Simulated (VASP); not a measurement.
# YbB2Ru3 (P6/mmm) in VASP: a series of runs, part 3 of 3

VASP 6.6.1. The steps go on from the part before.

## Step 4: Single point, PBEsol

This run uses another cell than the first one, of 12.38 Å³/atom, 1.091 times its volume.

Contents of INCAR:

```
SYSTEM = YbB2Ru3
PREC = Accurate
ENCUT = 520
EDIFF = 1E-7
ISMEAR = 1
SIGMA = 0.05
LREAL = .FALSE.
LASPH = .TRUE.
NELM = 80
ALGO = Normal
ISIF = 2
LWAVE = .FALSE.
LCHARG = .FALSE.
GGA = PS
NBANDS = 45
```

Contents of KPOINTS:

```
Automatic mesh
0
G
  5 5 8
  0 0 0
```

Contents of POSCAR:

```
YbB2Ru3
1.0
    5.3802882614      0.0000000000      0.0000000000
   -2.6901441307      4.6594667557      0.0000000000
    0.0000000000      0.0000000000      2.9624139437
Yb B Ru
1 2 3
Direct
    0.0000000000      0.0000000000      0.0000000000
    0.3333333333      0.6666666667      0.0000000000
    0.6666666667      0.3333333333      0.0000000000
    0.5000000000      0.0000000000      0.5000000000
    0.5000000000      0.5000000000      0.5000000000
    0.0000000000      0.5000000000      0.5000000000
```

On the command line:

```
> cat potpaw_PBE.64/Yb/POTCAR potpaw_PBE.64/B/POTCAR potpaw_PBE.64/Ru_pv/POTCAR > POTCAR
> mpirun -np 1 vasp_std > vasp.out
```

It took 1.7 min on 1 thread of Intel Xeon 6975P-C (Granite Rapids), shared host; peak memory 0.24 GiB.

The run converged. Its results:

```
Free energy            : -50.6599 eV
Pressure               : 7.0 GPa
Band gap on the k mesh : zero (band 36 reaches 9.45 eV, above the bottom of band 37 at 8.63 eV)
```

Stress tensor (GPa, compression positive):
```
8.22 0.00 0.00
0.00 8.22 0.00
0.00 0.00 4.55
```

Levels at points of the mesh, in eV from the Fermi level:
```
           k point  band 32  band 33  band 34  band 35  band 36  band 37  band 38  band 39  band 40  band 41
(0.00, 0.00, 0.00)    -0.41    -0.38    -0.38    -0.23     0.20     0.20     0.55     2.15     2.21     2.22
(0.00, 0.00, 0.50)    -0.23    -0.23    -0.09     0.23     0.23     0.59     0.59     1.46     1.57     1.57
```

Caveat: the PAW data sets were made with another functional, which shifts forces and pressure a little; spin-orbit coupling is left out, which moves the levels of the heavy elements; without U or exact exchange the f levels are misplaced, which can shift volumes. Spin polarisation is off, so any magnetic state and its effect on volume and gap are missing.

## Step 5: Single point, PBEsol

This run uses another cell than the first one, of 13.41 Å³/atom, 1.182 times its volume.

Changes to INCAR since step 4:

```diff
@@ -8,3 +8,3 @@
 LASPH = .TRUE.
-NELM = 80
+NELM = 100
 ALGO = Normal
```

Contents of KPOINTS:

```
regular mesh
0
G
  5 5 8
  0 0 0
```

Changes to POSCAR since step 4:

```diff
@@ -2,5 +2,5 @@
 1.0
-    5.3802882614      0.0000000000      0.0000000000
-   -2.6901441307      4.6594667557      0.0000000000
-    0.0000000000      0.0000000000      2.9624139437
+    5.5257713884      0.0000000000      0.0000000000
+   -2.7628856942      4.7854588515      0.0000000000
+    0.0000000000      0.0000000000      3.0425176897
 Yb B Ru
```

On the command line:

```
> cat potpaw_PBE.64/Yb/POTCAR potpaw_PBE.64/B/POTCAR potpaw_PBE.64/Ru_pv/POTCAR > POTCAR
> mpirun -np 1 vasp_std > vasp.out
```

Run time: 2.4 min. Hardware: 1 thread of Intel Xeon 6975P-C (Granite Rapids), shared host; peak memory 0.26 GiB.

It converged, with:

| Property | Result |
| --- | --- |
| Free energy | -50.5744 eV |
| Pressure | -10.6 GPa |
| Band gap on the k mesh | zero (band 36 reaches 8.40 eV, above the bottom of band 37 at 7.67 eV) |

Stress tensor (GPa, compression positive):
```
 -9.41   0.00   0.00
  0.00  -9.41   0.00
  0.00   0.00 -13.01
```

Levels at points of the mesh, in eV from the Fermi level:
```
           k point  band 33  band 34  band 35  band 36  band 37  band 38  band 39  band 40
(0.00, 0.00, 0.00)    -0.33    -0.33    -0.19     0.17     0.17     0.49     1.96     2.11
(0.00, 0.00, 0.50)    -0.20    -0.08     0.21     0.21     0.74     0.74     1.26     1.37
```

Caveat: the PAW data sets were made with another functional, which shifts forces and pressure a little; spin-orbit coupling is left out, which moves the levels of the heavy elements; without U or exact exchange the f levels are misplaced, which can shift volumes.

## Step 6: Single point, PBEsol

This run uses another cell than the first one, of 14.44 Å³/atom, 1.273 times its volume.

Contents of INCAR:

```
ALGO = Normal
EDIFF = 1E-7
ENCUT = 520
GGA = PS
ISIF = 2
ISMEAR = 1
LASPH = True
LCHARG = False
LREAL = False
LWAVE = False
NBANDS = 45
NELM = 100
PREC = Accurate
SIGMA = 0.05
```

Contents of KPOINTS:

```
k-points
0
Gamma
  5 5 8
```

Changes to POSCAR since step 5:

```diff
@@ -2,5 +2,5 @@
 1.0
-    5.5257713884      0.0000000000      0.0000000000
-   -2.7628856942      4.7854588515      0.0000000000
-    0.0000000000      0.0000000000      3.0425176897
+    5.6639725663      0.0000000000      0.0000000000
+   -2.8319862831      4.9051445938      0.0000000000
+    0.0000000000      0.0000000000      3.1186119576
 Yb B Ru
```

Potentials or basis: VASP PAW PBE potentials, release 64 (Yb, B, Ru_pv).

On the command line:

```
> cat potpaw_PBE.64/Yb/POTCAR potpaw_PBE.64/B/POTCAR potpaw_PBE.64/Ru_pv/POTCAR > POTCAR
> mpirun -np 1 vasp_std > vasp.out
```

OUTCAR:

```text
EDIFF = 1E-7
   ENCUT = 520
   GGA = PS
   ISIF = 2
   ISMEAR = 1
   LASPH = True
   LREAL = False
   NELM = 100
   PREC = Accurate

 ion  position               nearest neighbor table
   1  0.000  0.000  0.000-   4 3.23   4 3.23   4 3.23   4 3.23   6 3.23   6 3.23   6 3.23   6 3.23
                             5 3.23   5 3.23   5 3.23   5 3.23
   2  0.333  0.667  0.000-   6 2.26   6 2.26   5 2.26   5 2.26   4 2.26   4 2.26
   3  0.667  0.333  0.000-   6 2.26   6 2.26   5 2.26   5 2.26   4 2.26   4 2.26
[... 1365 lines left out ...]
  -------------------------------------------------------------------------------------
  Total      -11.9398732    -11.9398754    -13.8979165     -0.0000000      0.0000000      0.0000000
  in kB     -220.7882726   -220.7883144   -256.9957759     -0.0000000      0.0000000      0.0000000
  external PRESSURE =    -232.8574543 kB  Pullay stress =       0.0000000 kB

 VOLUME and BASIS-vectors are now :
 -----------------------------------------------------------------------------
  energy-cutoff  :      520.00
  volume of cell :       86.64
      direct lattice vectors                 reciprocal lattice vectors
     5.663972566  0.000000000  0.000000000     0.176554527  0.101933794  0.000000000
    -2.831986283  4.905144594  0.000000000     0.000000000  0.203867589  0.000000000
     0.000000000  0.000000000  3.118611958     0.000000000  0.000000000  0.320655475

 POSITION                                       TOTAL-FORCE (eV/Angst)
 -----------------------------------------------------------------------------------
      0.00000      0.00000      0.00000         0.000000      0.000000      0.000000
     -0.00000      3.27010      0.00000         0.000000     -0.000000      0.000000
      2.83199      1.63505      0.00000        -0.000000      0.000000     -0.000000
      2.83199      0.00000      1.55931         0.000000      0.000000      0.000000
      1.41599      2.45257      1.55931         0.000000      0.000000      0.000000
     -1.41599      2.45257      1.55931         0.000000      0.000000      0.000000
 -----------------------------------------------------------------------------------
    total drift:                                0.000000     -0.000000     -0.000000

  FREE ENERGIE OF THE ION-ELECTRON SYSTEM (eV)
  ---------------------------------------------------
  free  energy   TOTEN  =       -49.9271031461 eV

  energy  without entropy=      -49.9264331371  energy(sigma->0) =      -49.92687981
```

stdout:

```text
POSCAR found type information on POSCAR YbB Ru
 POSCAR found :  3 types and       6 ions
 scaLAPACK will be used
 -----------------------------------------------------------------------------
|                                                                             |
|                                                                             |
|     You enforced a specific xc type in the INCAR file but a different       |
|     I HOPE YOU KNOW WHAT YOU ARE DOING!                                     |
|                                                                             |
 -----------------------------------------------------------------------------

 LDA part: xc-table for (Slater+PW92), standard interpolation
 POSCAR, INCAR and KPOINTS ok, starting setup
 FFT: planning ... GRIDC
 FFT: planning ... GRID_SOFT
 FFT: planning ... GRID
 WAVECAR not read
 entering main loop
```

It took 4.6 min on 1 thread of Intel Xeon 6975P-C (Granite Rapids), shared host; peak memory 0.25 GiB.

What came out:

```
Free energy            : -49.9271 eV
Pressure               : -23.3 GPa
Band gap on the k mesh : zero (band 36 reaches 7.49 eV, above the bottom of band 37 at 6.84 eV)
```

Caveat: the PAW data sets were made with another functional, which shifts forces and pressure a little; spin-orbit coupling is left out, which moves the levels of the heavy elements; without U or exact exchange the f levels are misplaced, which can shift volumes. Spin polarisation is off, so any magnetic state and its effect on volume and gap are missing.

## Step 7: The runs side by side

```csv
cell,gap on the mesh (eV),pressure (GPa)
"a = 5.226, b = 5.226, c = 2.878 Å, angles 90.0, 90.0, 120.0°, 6 atoms",none,35.1
"a = 5.304, b = 5.304, c = 2.921 Å, angles 90.0, 90.0, 120.0°, 6 atoms",none,20.0
"a = 5.380, b = 5.380, c = 2.962 Å, angles 90.0, 90.0, 120.0°, 6 atoms",none,7.0
"a = 5.526, b = 5.526, c = 3.043 Å, angles 90.0, 90.0, 120.0°, 6 atoms",none,-10.6
"a = 5.664, b = 5.664, c = 3.119 Å, angles 90.0, 90.0, 120.0°, 6 atoms",none,-23.3
```

Alike in all rows: task single point; level PBEsol; potentials or basis VASP PAW PBE potentials, release 64 (Yb, B, Ru_pv); no spin polarisation; k mesh 5 × 5 × 8; cutoff (eV) 520; smearing methfessel-paxton 0.05 eV.

Caveats: the PAW data sets were made with another functional, which shifts forces and pressure a little; spin-orbit coupling is left out, which moves the levels of the heavy elements; without U or exact exchange the f levels are misplaced, which can shift volumes.

Total energies depend on the potentials used, so only differences within one code and one set of settings carry meaning.
